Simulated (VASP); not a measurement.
# HgPt (P4/mmm) in VASP: notebook

HgPt is run at these levels: r2SCAN; tasks: single point.

All numbers are computed with VASP 6.6.1; they aren't measurements. Logs are shortened: lines on timing, memory, paths and dates and some standing lists are left out, and cuts for length are marked.

**1. The cell of the first run**

The structure is tetragonal, space group P4/mmm (No. 123). The conventional cell has a = 2.971 Å, b = 2.971 Å, c = 3.768 Å, α = 90.00°, β = 90.00°, γ = 90.00°. Hg (site symmetry 4/mmm) has 8 Pt at 2.82 Å and 6 Hg at 2.97 to 3.77 Å within 3.8 Å. Pt (site symmetry 4/mmm) has 8 Hg at 2.82 Å and 6 Pt at 2.97 to 3.77 Å within 3.8 Å.

**2. Single point, r2SCAN (strain +0.000 along x and y, -0.015 along z)**

Input file POSCAR:

```
HgPt
1.0
    2.9710000000      0.0000000000      0.0000000000
    0.0000000000      2.9710000000      0.0000000000
    0.0000000000      0.0000000000      3.7676250000
Hg Pt
1 1
Direct
    0.0000000000      0.0000000000      0.0000000000
    0.5000000000      0.5000000000      0.5000000000
```

Input file INCAR.step1:

```
SYSTEM = HgPt
PREC = Accurate ; ENCUT = 520
ISMEAR = 0 ; SIGMA = 0.15
LREAL = .False. ; LASPH = .True.
NELM = 100 ; NBANDS = 18
GGA = PE ; ALGO = Normal
EDIFF = 1E-4 ; LWAVE = .True.
LCHARG = .False.
```

Input file INCAR.step2:

```
SYSTEM = HgPt
PREC = Accurate ; ENCUT = 520
EDIFF = 1E-6 ; ISMEAR = 0
SIGMA = 0.15 ; LREAL = .False.
LASPH = .True. ; NELM = 100
ALGO = Normal ; ISIF = 2
LWAVE = .False. ; LCHARG = .False.
METAGGA = R2SCAN ; LMIXTAU = .True.
NBANDS = 18 ; ISTART = 1
```

Input file KPOINTS:

```
regular mesh
0
Gamma
  16 16 12
  0 0 0
```

Potentials or basis: VASP PAW PBE potentials, release 64 (Hg, Pt).

Command:

```bash
$ cat potpaw_PBE.64/Hg/POTCAR potpaw_PBE.64/Pt/POTCAR > POTCAR
$ cp INCAR.step1 INCAR
$ mpirun -np 1 vasp_std > vasp.out
$ cp INCAR.step2 INCAR
$ mpirun -np 1 vasp_std > vasp.out
```

OUTCAR:

```text
SYSTEM = HgPt
   PREC = Accurate
   ENCUT = 520
   EDIFF = 1E-6
   ISMEAR = 0
   LREAL = .False.
   LASPH = .True.
   NELM = 100
   ISIF = 2
   METAGGA = R2SCAN
   ISTART = 1

 ion  position               nearest neighbor table
   1  0.000  0.000  0.000-   2 2.82   2 2.82   2 2.82   2 2.82   2 2.82   2 2.82   2 2.82   2 2.82

   2  0.500  0.500  0.500-   1 2.82   1 2.82   1 2.82   1 2.82   1 2.82   1 2.82   1 2.82   1 2.82

  LATTYP: Found a simple tetragonal cell.
 ALAT       =     2.9710000000
 C/A-ratio  =     1.2681336250

  Lattice vectors:

 A1 = (   2.9710000000,   0.0000000000,   0.0000000000)
 A2 = (   0.0000000000,   2.9710000000,   0.0000000000)
 A3 = (   0.0000000000,   0.0000000000,   3.7676250000)

Analysis of symmetry for initial positions (statically):
=====================================================================
 Subroutine PRICEL returns:
 Original cell was already a primitive cell.

 Routine SETGRP: Setting up the symmetry group for a
 simple tetragonal supercell.

 Subroutine GETGRP returns: Found 16 space group operations
 (whereof 16 operations were pure point group operations)
 out of a pool of 16 trial point group operations.

The static configuration has the point symmetry D_4h.

Analysis of symmetry for dynamics (positions and initial velocities):
=====================================================================
 Subroutine PRICEL returns:
 Original cell was already a primitive cell.

 Routine SETGRP: Setting up the symmetry group for a
 simple tetragonal supercell.

 Subroutine GETGRP returns: Found 16 space group operations
 (whereof 16 operations were pure point group operations)
 out of a pool of 16 trial point group operations.

The dynamic configuration has the point symmetry D_4h.

 Subroutine INISYM returns: Found 16 space group operations
 (whereof 16 operations are pure point group operations),
 and found     1 'primitive' translations

----------------------------------------------------------------------------------------

                                     Primitive cell

  volume of cell :      33.2562

  direct lattice vectors                    reciprocal lattice vectors
     2.971000000  0.000000000  0.000000000     0.336587008  0.000000000  0.000000000
     0.000000000  2.971000000  0.000000000     0.000000000  0.336587008  0.000000000
     0.000000000  0.000000000  3.767625000     0.000000000  0.000000000  0.265419196

  length of vectors
     2.971000000  2.971000000  3.767625000     0.336587008  0.336587008  0.265419196

  position of ions in fractional coordinates (direct lattice)
     0.000000000  0.000000000  0.000000000
     0.500000000  0.500000000  0.500000000

  ion indices of the primitive-cell ions
   primitive index   ion index
                 1           1
                 2           2

----------------------------------------------------------------------------------------

 KPOINTS: regular mesh

Automatic generation of k-mesh.
 Grid dimensions read from file:
 generate k-points for:   16   16   12

 Generating k-lattice:

  Cartesian coordinates                     Fractional coordinates (reciprocal lattice)
     0.021036688  0.000000000  0.000000000     0.062500000  0.000000000  0.000000000
     0.000000000  0.021036688  0.000000000     0.000000000  0.062500000  0.000000000
     0.000000000  0.000000000  0.022118266     0.000000000  0.000000000  0.083333333

  Length of vectors
     0.021036688  0.021036688  0.022118266

  Shift w.r.t. Gamma in fractional coordinates (k-lattice)
     0.000000000  0.000000000  0.000000000

 Subroutine IBZKPT returns following result:
 ===========================================

 Found    315 irreducible k-points:

 Following reciprocal coordinates:
            Coordinates               Weight
  0.000000  0.000000  0.000000      1.000000
  0.062500  0.000000  0.000000      4.000000
  0.125000  0.000000  0.000000      4.000000
  0.187500  0.000000  0.000000      4.000000
  0.250000  0.000000  0.000000      4.000000
  0.312500  0.000000  0.000000      4.000000
[... 42 lines left out ...]
  ext. energy  EPLUGINS =         0.00000000
  ---------------------------------------------------
  free energy    TOTEN  =      -100.72897950 eV

  energy without entropy =     -100.72315658  energy(sigma->0) =     -100.72606804

 E-fermi :   7.6403     XC(G=0): -13.8662

 val. band max:        7.6305872994   @ k =   0.4375   0.1250   0.5000
 cond. band min:       7.6428706002   @ k =   0.3750   0.3125   0.3333
 fundamental gap:      0.0122833008
 Fermi energy:         7.6403239222

 k-point     1 :       0.0000    0.0000    0.0000
  band No.  band energies     occupation
      1      -3.5413      2.00000
      2      -1.7624      2.00000
      3      -1.5477      2.00000
      4       0.0075      2.00000
      5       0.0075      2.00000
      6       0.6469      2.00000
[... 10 lines left out ...]
     17      24.2235      0.00000
     18      26.2079      0.00000

 k-point     2 :       0.0625    0.0000    0.0000
  band No.  band energies     occupation
      1      -3.4506      2.00000
      2      -1.7216      2.00000
      3      -1.5065      2.00000
      4      -0.0222      2.00000
      5       0.0230      2.00000
      6       0.6192      2.00000
[... 10 lines left out ...]
     17      24.4807      0.00000
     18      26.0151      0.00000

 k-point     3 :       0.1250    0.0000    0.0000
  band No.  band energies     occupation
      1      -3.1851      2.00000
      2      -1.6153      2.00000
      3      -1.3725      2.00000
      4      -0.1060      2.00000
      5       0.0677      2.00000
      6       0.5416      2.00000
[... 10 lines left out ...]
     17      24.5470      0.00000
     18      25.5334      0.00000

 k-point     4 :       0.1875    0.0000    0.0000
  band No.  band energies     occupation
      1      -2.7687      2.00000
      2      -1.4686      2.00000
      3      -1.1333      2.00000
      4      -0.2286      2.00000
      5       0.1363      2.00000
      6       0.4275      2.00000
[... 375 lines left out ...]
      4      -0.4227      2.00000
      5       0.0620      2.00000
      6       0.8424      2.00000
[... 10 lines left out ...]
     17      21.7527      0.00000
     18      23.3741      0.00000

 k-point    23 :       0.4375    0.1250    0.0000
  band No.  band energies     occupation
      1      -1.0085      2.00000
      2      -0.7878      2.00000
      3      -0.6019      2.00000
      4      -0.4606      2.00000
      5       0.0559      2.00000
      6       1.5609      2.00000
[... 10 lines left out ...]
     17      20.4523      0.00000
     18      22.5460      0.00000

 k-point    24 :       0.5000    0.1250    0.0000
  band No.  band energies     occupation
      1      -0.9463      2.00000
      2      -0.8143      2.00000
      3      -0.5752      2.00000
      4      -0.4660      2.00000
      5       0.0531      2.00000
      6       1.9789      2.00000
[... 10 lines left out ...]
     17      20.8242      0.00000
     18      22.1242      0.00000

 [... further k-points ...]

------------------------ aborting loop because EDIFF is reached ----------------------------------------

  FORCE on cell =-STRESS in cart. coord.  units (eV):
  Direction    XX          YY          ZZ          XY          YZ          ZX
  --------------------------------------------------------------------------------------
  -------------------------------------------------------------------------------------
  Total        2.5345106      2.5345106      2.9890526      0.0000000     -0.0000000      0.0000000
  in kB      122.1045125    122.1045125    144.0028740      0.0000000     -0.0000000      0.0000000
  external PRESSURE =     129.4039664 kB  Pullay stress =       0.0000000 kB

 VOLUME and BASIS-vectors are now :
 -----------------------------------------------------------------------------
  energy-cutoff  :      520.00
  volume of cell :       33.26
      direct lattice vectors                 reciprocal lattice vectors
     2.971000000  0.000000000  0.000000000     0.336587008  0.000000000  0.000000000
     0.000000000  2.971000000  0.000000000     0.000000000  0.336587008  0.000000000
     0.000000000  0.000000000  3.767625000     0.000000000  0.000000000  0.265419196

 POSITION                                       TOTAL-FORCE (eV/Angst)
 -----------------------------------------------------------------------------------
      0.00000      0.00000      0.00000         0.000000      0.000000      0.000000
      1.48550      1.48550      1.88381         0.000000      0.000000      0.000000
 -----------------------------------------------------------------------------------
    total drift:                                0.000000      0.000000     -0.000000

  FREE ENERGIE OF THE ION-ELECTRON SYSTEM (eV)
  ---------------------------------------------------
  free  energy   TOTEN  =      -100.7289794992 eV

  energy  without entropy=     -100.7231565832  energy(sigma->0) =     -100.72606804
```

It took 8.6 min on 1 thread of Intel Xeon 8259CL, shared host; peak memory 0.31 GiB.

What came out:

```yaml
Free_energy: -100.7290 eV
Pressure: 12.9 GPa
Band_gap_on_the_k_mesh: zero (bands 11 and 12 overlap by 4.26 eV)
```

Stress tensor (GPa, compression positive):
```
12.21  0.00  0.00
 0.00 12.21  0.00
 0.00  0.00 14.40
```

Levels at points of the mesh, in eV from the Fermi level:
```csv
k point,band 7,band 8,band 9,band 10,band 11,band 12,band 13,band 14,band 15,band 16
"(0.00, 0.00, 0.00)",-4.21,-3.29,-1.38,-1.38,-1.16,1.85,7.43,8.69,8.69,15.44
"(0.50, 0.00, 0.00)",-4.33,-4.21,-3.85,-2.74,-1.98,0.71,9.53,10.76,10.88,11.53
"(0.50, 0.50, 0.00)",-1.75,-1.72,-1.72,-0.26,-0.26,-0.18,4.28,5.48,10.07,10.85
"(0.00, 0.00, 0.50)",-6.55,-4.77,-2.54,-2.54,-2.54,-1.36,14.38,14.38,14.84,14.93
"(0.50, 0.00, 0.50)",-3.80,-1.89,-1.79,-1.37,-1.30,-1.26,2.89,3.28,14.10,14.39
"(0.50, 0.50, 0.50)",-4.86,-4.86,-1.88,-0.17,1.74,5.35,6.22,6.22,6.54,6.54
```

Caveat: the cell differs from its parent crystal (strain +0.000 along x and y, -0.015 along z); the cell stands under pressure; the PAW data sets were made with another functional, which shifts forces and pressure a little; spin-orbit coupling is left out, which moves the levels of the heavy elements.

**3. Single point, r2SCAN (strain -0.015 along x and y, +0.030 along z)**

Input file POSCAR:

```
HgPt
1.0
    2.9264350000      0.0000000000      0.0000000000
    0.0000000000      2.9264350000      0.0000000000
    0.0000000000      0.0000000000      3.9397500000
Hg Pt
1 1
Direct
    0.0000000000      0.0000000000      0.0000000000
    0.5000000000      0.5000000000      0.5000000000
```

Input file INCAR.step1:

```
SYSTEM = HgPt
  ALGO = Normal
  EDIFF = 1E-4
  ENCUT = 520
  GGA = PE
  ISMEAR = 0
  LASPH = .True.
  LCHARG = .False.
  LREAL = .False.
  LWAVE = .True.
  NBANDS = 18
  NELM = 60
  PREC = Accurate
  SIGMA = 0.15
```

Input file INCAR.step2:

```
SYSTEM = HgPt
  ALGO = Normal
  EDIFF = 1E-7
  ENCUT = 520
  ISIF = 2
  ISMEAR = 0
  ISTART = 1
  LASPH = .True.
  LCHARG = .False.
  LMIXTAU = .True.
  LREAL = .False.
  LWAVE = .False.
  METAGGA = R2SCAN
  NBANDS = 18
  NELM = 60
  PREC = Accurate
  SIGMA = 0.15
```

Input file KPOINTS:

```
k-points
0
Gamma
  16 16 12
  0 0 0
```

Potentials or basis: VASP PAW PBE potentials, release 64 (Hg, Pt).

Command:

```bash
$ cat potpaw_PBE.64/Hg/POTCAR potpaw_PBE.64/Pt/POTCAR > POTCAR
$ cp INCAR.step1 INCAR
$ mpirun -np 1 vasp_std > vasp.out
$ cp INCAR.step2 INCAR
$ mpirun -np 1 vasp_std > vasp.out
```

Run time: 7 min. Hardware: 1 thread of Intel Xeon 8259CL, shared host; peak memory 0.32 GiB.

Results (log left out):

```
Free energy            : -100.7654 eV
Pressure               : 9.6 GPa
Band gap on the k mesh : zero (bands 11 and 12 overlap by 4.22 eV)
```

Stress tensor (GPa, compression positive):
```
10.09  0.00  0.00
 0.00 10.09  0.00
 0.00  0.00  8.52
```

Levels at points of the mesh, in eV from the Fermi level:
```
           k point  band 8  band 9  band 10  band 11  band 12  band 13  band 14  band 15
(0.00, 0.00, 0.00)   -3.36   -1.24    -1.24    -0.90     1.14     6.42     9.44     9.44
(0.50, 0.00, 0.00)   -4.06   -3.45    -2.45    -1.73     1.12     8.70     9.86    10.21
(0.50, 0.50, 0.00)   -1.76   -1.52     0.17     0.17     0.20     4.41     6.04     9.62
(0.00, 0.00, 0.50)   -4.69   -2.76    -2.21    -2.21    -1.02    14.47    14.47    15.21
(0.50, 0.00, 0.50)   -1.85   -1.73    -1.24    -1.16    -1.09     2.68     3.44    14.48
(0.50, 0.50, 0.50)   -4.59   -1.90     0.20     2.16     5.91     6.24     6.24     6.26
```

Caveat: the cell differs from its parent crystal (strain -0.015 along x and y, +0.030 along z); the cell stands under pressure; the PAW data sets were made with another functional, which shifts forces and pressure a little; spin-orbit coupling is left out, which moves the levels of the heavy elements.

**4. Single point, r2SCAN (strain +0.000 along x and y, +0.030 along z)**

Input file POSCAR:

```
HgPt
1.0
    2.9710000000      0.0000000000      0.0000000000
    0.0000000000      2.9710000000      0.0000000000
    0.0000000000      0.0000000000      3.9397500000
Hg Pt
1 1
Direct
    0.0000000000      0.0000000000      0.0000000000
    0.5000000000      0.5000000000      0.5000000000
```

Input file INCAR.step1:

```
SYSTEM = HgPt
PREC     = Accurate       ! precision mode
ENCUT    = 520            ! plane-wave cutoff, eV
ISMEAR   = 0              ! smearing method
SIGMA    = 0.15           ! smearing width, eV
LREAL    = .FALSE.        ! projectors in reciprocal space
LASPH    = .TRUE.         ! aspherical terms in the spheres
NELM     = 100            ! most SCF steps
NBANDS   = 18             ! bands
GGA      = PE             ! functional
ALGO     = Normal         ! electronic algorithm
EDIFF    = 1E-4           ! SCF threshold, eV
LWAVE    = .TRUE.         ! write WAVECAR
LCHARG   = .FALSE.        ! write CHGCAR
```

Input file INCAR.step2:

```
SYSTEM = HgPt
PREC     = Accurate       ! precision mode
ENCUT    = 520            ! plane-wave cutoff, eV
EDIFF    = 1E-6           ! SCF threshold, eV
ISMEAR   = 0              ! smearing method
SIGMA    = 0.15           ! smearing width, eV
LREAL    = .FALSE.        ! projectors in reciprocal space
LASPH    = .TRUE.         ! aspherical terms in the spheres
NELM     = 100            ! most SCF steps
ALGO     = Normal         ! electronic algorithm
ISIF     = 2              ! what is computed and relaxed
LWAVE    = .FALSE.        ! write WAVECAR
LCHARG   = .FALSE.        ! write CHGCAR
METAGGA  = R2SCAN         ! meta-GGA
LMIXTAU  = .TRUE.       
NBANDS   = 18             ! bands
ISTART   = 1
```

Input file KPOINTS:

```
Automatic mesh
0
G
  16 16 12
  0 0 0
```

Command:

```bash
$ cat potpaw_PBE.64/Hg/POTCAR potpaw_PBE.64/Pt/POTCAR > POTCAR
$ cp INCAR.step1 INCAR
$ mpirun -np 1 vasp_std > vasp.out
$ cp INCAR.step2 INCAR
$ mpirun -np 1 vasp_std > vasp.out
```

Wall time 6.1 min (1 thread of Intel Xeon 8259CL, shared host); peak memory 0.33 GiB.

It converged, with:

```yaml
Free_energy: -100.8101 eV
Pressure: 3.6 GPa
Band_gap_on_the_k_mesh: zero (bands 11 and 12 overlap by 4.15 eV)
```

Stress tensor (GPa, compression positive):
```
3.82 0.00 0.00
0.00 3.82 0.00
0.00 0.00 3.15
```

Levels at points of the mesh, in eV from the Fermi level:
```
           k point  band 8  band 9  band 10  band 11  band 12  band 13  band 14  band 15
(0.00, 0.00, 0.00)   -3.21   -1.23    -1.23    -0.92     1.40     6.36     9.15     9.15
(0.50, 0.00, 0.00)   -3.86   -3.51    -2.38    -1.69     0.98     8.72     9.84    10.13
(0.50, 0.50, 0.00)   -1.71   -1.53     0.09     0.19     0.19     4.12     5.64     9.61
(0.00, 0.00, 0.50)   -4.44   -2.56    -2.16    -2.16    -1.05    14.13    14.13    14.86
(0.50, 0.00, 0.50)   -1.68   -1.67    -1.23    -1.15    -0.97     2.56     3.22    14.40
(0.50, 0.50, 0.50)   -4.41   -1.80     0.10     1.92     5.55     6.14     6.14     6.20
```

Caveat: the cell differs from its parent crystal (strain +0.000 along x and y, +0.030 along z); the cell stands under pressure; the PAW data sets were made with another functional, which shifts forces and pressure a little; spin-orbit coupling is left out, which moves the levels of the heavy elements.

**5. Single point, r2SCAN (strain +0.030 along x and y, -0.030 along z)**

Input file POSCAR:

```
HgPt
1.0
    3.0601300000      0.0000000000      0.0000000000
    0.0000000000      3.0601300000      0.0000000000
    0.0000000000      0.0000000000      3.7102500000
Hg Pt
1 1
Direct
    0.0000000000      0.0000000000      0.0000000000
    0.5000000000      0.5000000000      0.5000000000
```

Input file INCAR.step1:

```
SYSTEM = HgPt
PREC = Accurate ; ENCUT = 520
ISMEAR = 0 ; SIGMA = 0.15
LREAL = .FALSE. ; LASPH = .TRUE.
NELM = 80 ; NBANDS = 18
GGA = PE ; ALGO = Normal
EDIFF = 1E-4 ; LWAVE = .TRUE.
LCHARG = .FALSE.
```

Input file INCAR.step2:

```
SYSTEM = HgPt
PREC = Accurate ; ENCUT = 520
EDIFF = 1E-6 ; ISMEAR = 0
SIGMA = 0.15 ; LREAL = .FALSE.
LASPH = .TRUE. ; NELM = 80
ALGO = Normal ; ISIF = 2
LWAVE = .FALSE. ; LCHARG = .FALSE.
METAGGA = R2SCAN ; LMIXTAU = .TRUE.
NBANDS = 18 ; ISTART = 1
```

KPOINTS is that of step 4.

Command:

```bash
$ cat potpaw_PBE.64/Hg/POTCAR potpaw_PBE.64/Pt/POTCAR > POTCAR
$ cp INCAR.step1 INCAR
$ mpirun -np 1 vasp_std > vasp.out
$ cp INCAR.step2 INCAR
$ mpirun -np 1 vasp_std > vasp.out
```

It took 6 min on 1 thread of Intel Xeon 8259CL, shared host; peak memory 0.32 GiB.

The run converged. Its results:

- Free energy: -100.7852 eV
- Pressure: 4.0 GPa
- Band gap on the k mesh: zero (bands 11 and 12 overlap by 4.12 eV)

Stress tensor (GPa, compression positive):
```
2.56 0.00 0.00
0.00 2.56 0.00
0.00 0.00 6.84
```

Levels at points of the mesh, in eV from the Fermi level:
```tsv
k point	band 7	band 8	band 9	band 10	band 11	band 12	band 13	band 14	band 15	band 16
(0.00, 0.00, 0.00)	-3.88	-3.11	-1.43	-1.43	-1.29	2.53	7.58	8.00	8.00	15.59
(0.50, 0.00, 0.00)	-4.08	-3.98	-3.95	-2.74	-1.99	0.33	9.83	10.98	10.99	11.43
(0.50, 0.50, 0.00)	-1.89	-1.69	-1.69	-0.47	-0.37	-0.37	3.76	4.67	10.23	10.98
(0.00, 0.00, 0.50)	-6.20	-4.45	-2.57	-2.57	-2.16	-1.52	13.79	13.79	14.06	14.27
(0.50, 0.00, 0.50)	-3.48	-1.76	-1.63	-1.41	-1.29	-1.19	2.73	2.90	13.76	13.98
(0.50, 0.50, 0.50)	-4.65	-4.65	-1.70	-0.45	1.27	4.66	6.01	6.01	6.53	6.53
```

Caveat: the cell differs from its parent crystal (strain +0.030 along x and y, -0.030 along z); the cell stands under pressure; the PAW data sets were made with another functional, which shifts forces and pressure a little; spin-orbit coupling is left out, which moves the levels of the heavy elements.

**6. Overview**

| cell | gap on the mesh (eV) | pressure (GPa) |
| --- | --- | --- |
| a = 2.971, b = 2.971, c = 3.768 Å, 2 atoms | none | 12.9 |
| a = 2.926, b = 2.926, c = 3.940 Å, 2 atoms | none | 9.6 |
| a = 2.971, b = 2.971, c = 3.940 Å, 2 atoms | none | 3.6 |
| a = 3.060, b = 3.060, c = 3.710 Å, 2 atoms | none | 4.0 |

Alike in all rows: task single point; level r2SCAN; potentials or basis VASP PAW PBE potentials, release 64 (Hg, Pt); no spin polarisation; k mesh 16 × 16 × 12; cutoff (eV) 520; smearing gaussian 0.15 eV.

Caveats: the cell stands under pressure; the PAW data sets were made with another functional, which shifts forces and pressure a little; spin-orbit coupling is left out, which moves the levels of the heavy elements.

Total energies depend on the potentials used, so only differences within one code and one set of settings carry meaning.
